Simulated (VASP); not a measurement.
## TePb2O: energy above the lowest point against volume scale, fitted and tested on a withheld row

System: TePb2O, 2 Pb, 1 Te and 1 O in the cell, space group P4/mmm. It takes the structure of COD entry 1538618, TePb (space group 225 there), with some of its atoms replaced by other elements, volume scaled by an estimate. From the study “TePb2O with PBE: from relaxation to properties”.

Method: PBE; plane waves and PAW (Pb_d, Te, O); invented cell (VASP 6.6.1). Settings shared by all rows: PAW datasets (Pb_d, Te, O), PAW release PBE 64, 5×5×4 k-mesh, ENCUT 520 eV, ISMEAR -1, SIGMA 0.05 eV. Spin-orbit coupling is left out, and with elements this heavy it would split and shift bands near the edges, and it can change the kind of a small gap. All values are for a static lattice at zero temperature.

Computed values, one withheld:

```csv
volume scale,energy above the lowest point (meV/atom)
0.94,16.44
0.96,?
0.98,1.88
1,0.00
1.02,1.06
1.04,4.79
1.06,11.01
```

Q: Fit the rows given and predict the energy above the lowest point at volume scale = 0.96.

**Law.** Energy against volume follows the Birch–Murnaghan form, which is a polynomial in the Eulerian strain: third order, a cubic in t = (V/1)^(−2/3) − 1. In symbols, E = c0 + c1 t + c2 t² + c3 t³, with energy above the lowest point in meV/atom.

**Fit.** Least squares on 6 rows gives c0 = -0.035077, c1 = 27.7798, c2 = 8470.34 and c3 = 3742.17.

```csv
volume scale,t,computed,fit,computed − fit
0.94,0.042113,16.44,16.436,0.004
0.98,0.01356,1.88,1.908,-0.028
1,0,0.00,-0.035,0.035
1.02,-0.013115,1.06,1.049,0.011
1.04,-0.025808,4.79,4.825,-0.035
1.06,-0.038101,11.01,10.996,0.014
```

The slope vanishes at t = -0.001642, so the minimum lies at V = 1 × (1 + t)^(−3/2) = 1.002.

Shape and fractional positions are held, so this modulus can lie above that of a cell free to relax.

**Prediction.** At volume scale = 0.96, t = 0.027588, so the law predicts 7.257 meV/atom. The computed value is 7.18 meV/atom, 0.077 below the prediction. The row lies between fitted rows, so this is an interpolation. The miss is 3.1 times the rms residual of the fit, 0.025.

Measured cost of this study's runs, whether or not they are used above (VASP, SCF, PBE, TePb2O, 4 atoms, k-mesh 5×5×4, cutoff 520 eV): 7 runs, 9.8 to 12 s each, on 2 MPI ranks of Intel Xeon 6975P-C (Granite Rapids), shared host.

[Lines on the potential files, build, host, timing and source positions are cut from VASP's logs without a mark.]

[Logs are printed without paths, hosts, clocks, repeated set-up lines and the standing remarks that a program may print on its own settings, such as how far it seeks lower states.]

[Hosts, paths, dates, database ids (printed as entryN), source tags and the programs' standing remarks are cut or masked in the printed files.]

[A measured line is paired with the nearest computed mode of its activity, which favours agreement.]

[In band tables of VASP the shares of atoms and orbitals are scaled to a sum of 1 inside the atoms' spheres.]
